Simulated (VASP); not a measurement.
# YMgAg (P-62m) in VASP: a series of runs

The runs below take YMgAg through single point, with r2SCAN.

Program: VASP 6.6.1. These are calculated values, not measurements. Logs are shortened: lines on timing, memory, paths and dates and some standing lists are left out, and cuts for length are marked.

### 1 The cell of the first run

It takes space group P-62m (No. 189, hexagonal). Conventional cell: a = 7.656 Å, b = 7.656 Å, c = 4.083 Å, α = 90.00°, β = 90.00°, γ = 120.00°. Within 4.1 Å of Y (site symmetry m2m) lie 5 Ag at 3.08 to 3.16 Å and 6 Mg at 3.32 to 3.43 Å and 6 Y at 4.00 to 4.08 Å. Within 3.7 Å of Mg (site symmetry m2m) lie 4 Ag at 2.78 to 2.95 Å and 2 Mg at 3.26 Å and 6 Y at 3.32 to 3.43 Å. Within 3.9 Å of Ag (site symmetry -6) lie 3 Mg at 2.95 Å and 6 Y at 3.08 Å. Within 3.7 Å of Ag (site symmetry -62m) lie 6 Mg at 2.78 Å and 3 Y at 3.16 Å.

### 2 Single point, r2SCAN

POSCAR

```
YMgAg
1.0
    7.6557219002      0.0000000000      0.0000000000
   -3.8278609501      6.6300496499      0.0000000000
    0.0000000000      0.0000000000      4.0829343200
Y Mg Ag
3 3 3
Direct
    0.5870228300      0.0000000000      0.5000000000
    0.4129771700      0.4129771700      0.5000000000
    0.0000000000      0.5870228300      0.5000000000
    0.2455760200      0.0000000000      0.0000000000
    0.7544239800      0.7544239800      0.0000000000
    0.0000000000      0.2455760200      0.0000000000
    0.3333333333      0.6666666667      0.0000000000
    0.6666666667      0.3333333333      0.0000000000
    0.0000000000      0.0000000000      0.5000000000
```

INCAR.step1

```
SYSTEM = YMgAg
  PREC = Accurate
  ENCUT = 520
  ISMEAR = -1
  SIGMA = 0.1
  LREAL = .False.
  LASPH = .True.
  NELM = 60
  NBANDS = 46
  GGA = PE
  ALGO = Normal
  EDIFF = 1E-4
  LWAVE = .True.
  LCHARG = .False.
```

INCAR.step2

```
SYSTEM = YMgAg
  PREC = Accurate
  ENCUT = 520
  EDIFF = 1E-6
  ISMEAR = -1
  SIGMA = 0.1
  LREAL = .False.
  LASPH = .True.
  NELM = 60
  ALGO = Normal
  ISIF = 2
  LWAVE = .False.
  LCHARG = .False.
  METAGGA = R2SCAN
  LMIXTAU = .True.
  NBANDS = 46
  ISTART = 1
```

KPOINTS

```
Automatic mesh
0
Gamma
  5 5 8
  0 0 0
```

Potentials or basis: VASP PAW PBE potentials, release 64 (Y_sv, Mg, Ag).

Started as:

```sh
$ cat potpaw_PBE.64/Y_sv/POTCAR potpaw_PBE.64/Mg/POTCAR potpaw_PBE.64/Ag/POTCAR > POTCAR
$ cp INCAR.step1 INCAR
$ mpirun -np 1 vasp_std > vasp.out
$ cp INCAR.step2 INCAR
$ mpirun -np 1 vasp_std > vasp.out
```

OUTCAR:

```text
SYSTEM = YMgAg
   PREC = Accurate
   ENCUT = 520
   EDIFF = 1E-6
   ISMEAR = -1
   LREAL = .False.
   LASPH = .True.
   NELM = 60
   ISIF = 2
   METAGGA = R2SCAN
   ISTART = 1

 ion  position               nearest neighbor table
   1  0.587  0.000  0.500-   8 3.08   8 3.08   7 3.08   7 3.08   9 3.16   4 3.32   4 3.32   5 3.43
                             6 3.43   5 3.43   6 3.43   2 4.00   3 4.00   2 4.00   3 4.00
   2  0.413  0.413  0.500-   8 3.08   8 3.08   7 3.08   7 3.08   9 3.16   5 3.32   5 3.32   6 3.43
                             6 3.43   4 3.43   4 3.43   3 4.00   3 4.00   1 4.00   1 4.00
   3  0.000  0.587  0.500-   7 3.08   7 3.08   8 3.08   8 3.08   9 3.16   6 3.32   6 3.32   5 3.43
                             5 3.43   4 3.43   4 3.43   2 4.00   2 4.00   1 4.00   1 4.00
   4  0.246  0.000  0.000-   9 2.78   9 2.78   7 2.95   8 2.95   5 3.26   6 3.26   1 3.32   1 3.32
                             3 3.43   2 3.43   3 3.43   2 3.43
   5  0.754  0.754  0.000-   9 2.78   9 2.78   7 2.95   8 2.95   4 3.26   6 3.26   2 3.32   2 3.32
                             3 3.43   3 3.43   1 3.43   1 3.43
   6  0.000  0.246  0.000-   9 2.78   9 2.78   8 2.95   7 2.95   4 3.26   5 3.26   3 3.32   3 3.32
                             2 3.43   2 3.43   1 3.43   1 3.43
   7  0.333  0.667  0.000-   4 2.95   6 2.95   5 2.95   3 3.08   3 3.08   1 3.08   1 3.08   2 3.08
                             2 3.08
   8  0.667  0.333  0.000-   6 2.95   4 2.95   5 2.95   1 3.08   1 3.08   3 3.08   3 3.08   2 3.08
                             2 3.08
   9  0.000  0.000  0.500-   4 2.78   4 2.78   6 2.78   5 2.78   5 2.78   6 2.78   1 3.16   2 3.16
                             3 3.16

  LATTYP: Found a hexagonal cell.
 ALAT       =     7.6557219002
 C/A-ratio  =     0.5333180036

  Lattice vectors:

 A1 = (   7.6557219002,   0.0000000000,   0.0000000000)
 A2 = (  -3.8278609501,   6.6300496499,   0.0000000000)
 A3 = (   0.0000000000,   0.0000000000,   4.0829343200)

Analysis of symmetry for initial positions (statically):
=====================================================================
 Subroutine PRICEL returns:
 Original cell was already a primitive cell.

 Routine SETGRP: Setting up the symmetry group for a
 hexagonal supercell.

 Subroutine GETGRP returns: Found 12 space group operations
 (whereof 12 operations were pure point group operations)
 out of a pool of 24 trial point group operations.

The static configuration has the point symmetry D_3h.

Analysis of symmetry for dynamics (positions and initial velocities):
=====================================================================
 Subroutine PRICEL returns:
 Original cell was already a primitive cell.

 Routine SETGRP: Setting up the symmetry group for a
 hexagonal supercell.

 Subroutine GETGRP returns: Found 12 space group operations
 (whereof 12 operations were pure point group operations)
 out of a pool of 24 trial point group operations.

The dynamic configuration has the point symmetry D_3h.

 Subroutine INISYM returns: Found 12 space group operations
 (whereof 12 operations are pure point group operations),
 and found     1 'primitive' translations

----------------------------------------------------------------------------------------

                                     Primitive cell

  volume of cell :     207.2408

  direct lattice vectors                    reciprocal lattice vectors
     7.655721900  0.000000000  0.000000000     0.130621255  0.075414217  0.000000000
    -3.827860950  6.630049650  0.000000000     0.000000000  0.150828433  0.000000000
     0.000000000  0.000000000  4.082934320     0.000000000  0.000000000  0.244921892

  length of vectors
     7.655721900  7.655721900  4.082934320     0.150828433  0.150828433  0.244921892

  position of ions in fractional coordinates (direct lattice)
     0.587022830  0.000000000  0.500000000
     0.412977170  0.412977170  0.500000000
     0.000000000  0.587022830  0.500000000
     0.245576020  0.000000000  0.000000000
     0.754423980  0.754423980  0.000000000
     0.000000000  0.245576020  0.000000000
     0.333333333  0.666666667  0.000000000
     0.666666667  0.333333333  0.000000000
     0.000000000  0.000000000  0.500000000

  ion indices of the primitive-cell ions
   primitive index   ion index
                 1           1
                 2           2
                 3           3
                 4           4
                 5           5
                 6           6
                 7           7
                 8           8
                 9           9

----------------------------------------------------------------------------------------

 KPOINTS: Automatic mesh

Automatic generation of k-mesh.
 Grid dimensions read from file:
 generate k-points for:    5    5    8

 Generating k-lattice:

  Cartesian coordinates                     Fractional coordinates (reciprocal lattice)
     0.026124251  0.015082843  0.000000000     0.200000000  0.000000000  0.000000000
     0.000000000  0.030165687  0.000000000     0.000000000  0.200000000  0.000000000
     0.000000000  0.000000000  0.030615237     0.000000000  0.000000000  0.125000000

  Length of vectors
     0.030165687  0.030165687  0.030615237

  Shift w.r.t. Gamma in fractional coordinates (k-lattice)
     0.000000000  0.000000000  0.000000000

 Subroutine IBZKPT returns following result:
 ===========================================

 Found     25 irreducible k-points:

 Following reciprocal coordinates:
            Coordinates               Weight
  0.000000  0.000000  0.000000      1.000000
  0.200000 -0.000000  0.000000      6.000000
  0.400000 -0.000000  0.000000      6.000000
  0.200000  0.200000  0.000000      6.000000
  0.400000  0.200000  0.000000      6.000000
  0.000000  0.000000  0.125000      2.000000
[... 16 lines left out ...]
  0.400000 -0.000000  0.500000      6.000000
  0.200000  0.200000  0.500000      6.000000
   k-points           NKPTS =     25   k-points in BZ     NKDIM =     25   number of bands    NBANDS=     46
   number of dos      NEDOS =    301   number of ions     NIONS =      9
   total plane-waves  NPLWV = 108000
   dimension x,y,z NGX =    60 NGY =   60 NGZ =   30
   dimension x,y,z NGXF=   120 NGYF=  120 NGZF=   60
   ions per type =               3   3   3
   NGX,Y,Z   is equivalent  to a cutoff of  13.03, 13.03, 12.22 a.u.
   NGXF,Y,Z  is equivalent  to a cutoff of  26.06, 26.06, 24.43 a.u.
 SYSTEM =  YMgAg
   PREC   = accura    normal or accurate (medium, high low for compatibility)
   ISTART =      1    job   : 0-new  1-cont  2-samecut
   ICHARG =      0    charge: 1-file 2-atom 10-const
   ISPIN  =      1    spin polarized calculation?
   LNONCOLLINEAR =      F non collinear calculations
   LSORBIT =      F    spin-orbit coupling
   LASPH  =      T    aspherical Exc in radial PAW
   ENCUT  =  520.0 eV  38.22 Ry    6.18 a.u.  14.23 14.23  7.59*2*pi/ulx,y,z
   NELM   =     60;   NELMIN=  2; NELMDL=  0     # of ELM steps
   EDIFF  = 0.1E-05   stopping-criterion for ELM
   LREAL  =      F    real-space projection
[... 7 lines left out ...]
   TEBEG  =    0.0;   TEEND  =   0.0 temperature during run
   PSTRESS=    0.0 pullay stress
   NELECT =      72.0000    total number of electrons
   NUPDOWN=      -1.0000    fix difference up-down
   EMIN   =  10.00;   EMAX   =-10.00  energy-range for DOS
   EFERMI =   0.00;   METHOD = LEGACY
   ISMEAR =    -1;   SIGMA  =   0.10  broadening in eV -4-tet -1-fermi 0-gaus
   EFERMI_NEDOS =   21; number of points for ismear=-14 and -15
   IALGO  =     38    algorithm
   IMIX   =      4    mixing-type and parameters
     AMIX     =   0.40;   BMIX     =  1.00
     AMIX_MAG =   1.60;   BMIX_MAG =  1.00
  volume/ion in A,a.u.               =      23.03       155.39
  Fermi-wavevector in a.u.,A,eV,Ry     =   1.150873  2.174834 18.021019  1.324508
  Thomas-Fermi vector in A             =   2.287534
   LORBIT       =      0    0 simple, 1 ext, 2 COOP (PROOUT), +10 PAW based schemes
   METAGGA = R2SCAN    functional components
   LHFCALC =     F    Hartree Fock is set to
   AEXX    =    0.0000 exact exchange contribution
   IVDW    =     0    specifies the selected vdW correction
   LEPSILON=     F    determine dielectric tensor
   LRPA    =     F    only Hartree local field effects (RPA)
 non-spin polarized calculation
  energy-cutoff  :      520.00
  volume of cell :      207.24
 maximum number of plane-waves:      5613
 NGX is ok and might be reduce to    60
   NGX = 29   NGY = 29   NGZ = 15

 number of electron      72.0000011 magnetization

 Free energy of the ion-electron system (eV)
  ---------------------------------------------------
  ext. energy  EPLUGINS =         0.00000000
  ---------------------------------------------------
  free energy    TOTEN  =      -140.19846348 eV

  energy without entropy =     -139.97653451  energy(sigma->0) =     -140.08749900

 E-fermi :   4.5752     XC(G=0): -10.7310

 val. band max:        4.5492847733   @ k =   0.2000  -0.0000   0.5000
 cond. band min:       4.5926105572   @ k =   0.4000  -0.0000   0.2500
 fundamental gap:      0.0433257839
 Fermi energy:         4.5752111208

 k-point     1 :       0.0000    0.0000    0.0000
  band No.  band energies     occupation
      1     -39.9940      2.00000
      2     -39.9852      2.00000
      3     -39.9852      2.00000
      4     -19.3801      2.00000
      5     -19.3519      2.00000
      6     -19.3519      2.00000
[... 38 lines left out ...]
     45       7.3042      0.00000
     46       7.6681      0.00000

 k-point     2 :       0.2000   -0.0000    0.0000
  band No.  band energies     occupation
      1     -39.9933      2.00000
      2     -39.9859      2.00000
      3     -39.9852      2.00000
      4     -19.3774      2.00000
      5     -19.3512      2.00000
      6     -19.3391      2.00000
[... 38 lines left out ...]
     45       7.4236      0.00000
     46       7.7462      0.00000

 k-point     3 :       0.4000   -0.0000    0.0000
  band No.  band energies     occupation
      1     -39.9915      2.00000
      2     -39.9877      2.00000
      3     -39.9852      2.00000
      4     -19.3712      2.00000
      5     -19.3429      2.00000
      6     -19.3225      2.00000
[... 1018 lines left out ...]
     45       7.0678      0.00000
     46       7.4498      0.00000

 k-point    24 :       0.2000    0.2000    0.5000
  band No.  band energies     occupation
      1     -39.9874      2.00000
      2     -39.9830      2.00000
      3     -39.9812      2.00000
      4     -19.3724      2.00000
      5     -19.3589      2.00000
      6     -19.3539      2.00000
[... 38 lines left out ...]
     45       6.9576      0.00000
     46       7.4239      0.00000

 [... further k-points ...]
[... 5 lines left out ...]
  --------------------------------------------------------------------------------------
  -------------------------------------------------------------------------------------
  Total        1.4886867      1.4886867      1.5013556      0.0000000     -0.0000000      0.0000000
  in kB       11.5090263     11.5090263     11.6069688      0.0000000     -0.0000000      0.0000000
  external PRESSURE =      11.5416738 kB  Pullay stress =       0.0000000 kB

 VOLUME and BASIS-vectors are now :
 -----------------------------------------------------------------------------
  energy-cutoff  :      520.00
  volume of cell :      207.24
      direct lattice vectors                 reciprocal lattice vectors
     7.655721900  0.000000000  0.000000000     0.130621255  0.075414217  0.000000000
    -3.827860950  6.630049650  0.000000000     0.000000000  0.150828433  0.000000000
     0.000000000  0.000000000  4.082934320     0.000000000  0.000000000  0.244921892

 POSITION                                       TOTAL-FORCE (eV/Angst)
 -----------------------------------------------------------------------------------
      4.49408      0.00000      2.04147        -0.001409      0.000000     -0.000000
      1.58082      2.73806      2.04147         0.000704      0.001220     -0.000000
     -2.24704      3.89199      2.04147         0.000704     -0.001220      0.000000
      1.88006      0.00000      0.00000        -0.001329      0.000000      0.000000
      2.88783      5.00187      0.00000         0.000664      0.001151      0.000000
     -0.94003      1.62818      0.00000         0.000664     -0.001151     -0.000000
     -0.00000      4.42003      0.00000         0.000000      0.000000      0.000000
      3.82786      2.21002      0.00000         0.000000      0.000000      0.000000
      0.00000      0.00000      2.04147         0.000000      0.000000      0.000000
 -----------------------------------------------------------------------------------
    total drift:                               -0.000010     -0.000017     -0.000000

  FREE ENERGIE OF THE ION-ELECTRON SYSTEM (eV)
  ---------------------------------------------------
  free  energy   TOTEN  =      -140.1984634781 eV

  energy  without entropy=     -139.9765345135  energy(sigma->0) =     -140.08749900
```

Wall time 6.9 min (1 thread of Intel Xeon 6975P-C (Granite Rapids), shared host); peak memory 0.51 GiB.

Results:

```
Free energy            : -140.1985 eV
Pressure               : 1.2 GPa
Band gap on the k mesh : zero (bands 36 and 37 overlap by 1.27 eV)
```

Caveat: the PAW data sets were made with another functional, which shifts forces and pressure a little.

### 3 Single point, r2SCAN

This run uses another cell than the first one, of 23.50 Å³/atom.

POSCAR

```
YMgAg
1.0
    7.7074513161      0.0000000000      0.0000000000
   -3.8537256580      6.6748486382      0.0000000000
    0.0000000000      0.0000000000      4.1105225474
Y Mg Ag
3 3 3
Direct
    0.5870228341      0.0000000000      0.5000000000
    0.4129771659      0.4129771659      0.5000000000
    0.0000000000      0.5870228341      0.5000000000
    0.2455760159      0.0000000000      0.0000000000
    0.7544239841      0.7544239841      0.0000000000
    0.0000000000      0.2455760159      0.0000000000
    0.3333333333      0.6666666667      0.0000000000
    0.6666666667      0.3333333333      0.0000000000
    0.0000000000      0.0000000000      0.5000000000
```

INCAR.step1

```
ALGO     = Normal         # electronic algorithm
EDIFF    = 1E-4           # SCF threshold, eV
ENCUT    = 520            # plane-wave cutoff, eV
GGA      = PE             # functional
ISMEAR   = -1             # smearing method
LASPH    = T              # aspherical terms in the spheres
LCHARG   = F              # write CHGCAR
LREAL    = F              # projectors in reciprocal space
LWAVE    = T              # write WAVECAR
NBANDS   = 46             # bands
NELM     = 100            # most SCF steps
PREC     = Accurate       # precision mode
SIGMA    = 0.1            # smearing width, eV
```

INCAR.step2

```
ALGO     = Normal         # electronic algorithm
EDIFF    = 1E-6           # SCF threshold, eV
ENCUT    = 520            # plane-wave cutoff, eV
ISIF     = 2              # what is computed and relaxed
ISMEAR   = -1             # smearing method
ISTART   = 1            
LASPH    = T              # aspherical terms in the spheres
LCHARG   = F              # write CHGCAR
LMIXTAU  = T            
LREAL    = F              # projectors in reciprocal space
LWAVE    = F              # write WAVECAR
METAGGA  = R2SCAN         # meta-GGA
NBANDS   = 46             # bands
NELM     = 100            # most SCF steps
PREC     = Accurate       # precision mode
SIGMA    = 0.1            # smearing width, eV
```

KPOINTS

```
k-points
0
Gamma
  5 5 8
```

Potentials or basis: VASP PAW PBE potentials, release 64 (Y_sv, Mg, Ag).

Started as:

```sh
$ cat potpaw_PBE.64/Y_sv/POTCAR potpaw_PBE.64/Mg/POTCAR potpaw_PBE.64/Ag/POTCAR > POTCAR
$ cp INCAR.step1 INCAR
$ mpirun -np 1 vasp_std > vasp.out
$ cp INCAR.step2 INCAR
$ mpirun -np 1 vasp_std > vasp.out
```

Run time: 7 min. Hardware: 1 thread of Intel Xeon 6975P-C (Granite Rapids), shared host; peak memory 0.53 GiB.

Results (log left out):

| Item | Value |
| --- | --- |
| Free energy | -140.2122 eV |
| Pressure | -0.1 GPa |
| Largest force | 0.008 eV/Å |
| Band gap on the k mesh | zero (bands 36 and 37 overlap by 1.25 eV) |

Forces on the atoms (eV/Å):
```
Y    0.001  0.000  0.000
Y   -0.001 -0.001  0.000
Y   -0.001  0.001  0.000
Mg  -0.008  0.000  0.000
Mg   0.004  0.007  0.000
Mg   0.004 -0.007  0.000
Ag   0.000  0.000  0.000
Ag   0.000  0.000  0.000
Ag   0.000  0.000  0.000
```

Levels at points of the mesh, in eV from the Fermi level:
| k point | band 32 | band 33 | band 34 | band 35 | band 36 | band 37 | band 38 | band 39 | band 40 | band 41 |
| --- | --- | --- | --- | --- | --- | --- | --- | --- | --- | --- |
| (0.00, 0.00, 0.00) | -2.57 | -2.29 | -2.29 | 0.70 | 0.89 | 0.89 | 0.95 | 1.52 | 1.52 | 2.06 |
| (0.00, 0.00, 0.50) | -1.74 | -1.74 | -1.59 | -0.43 | -0.43 | -0.16 | -0.16 | 0.03 | 1.27 | 1.27 |

Caveat: the PAW data sets were made with another functional, which shifts forces and pressure a little.

The gap in the log of VASP goes by the Fermi energy; the results here count the filled bands.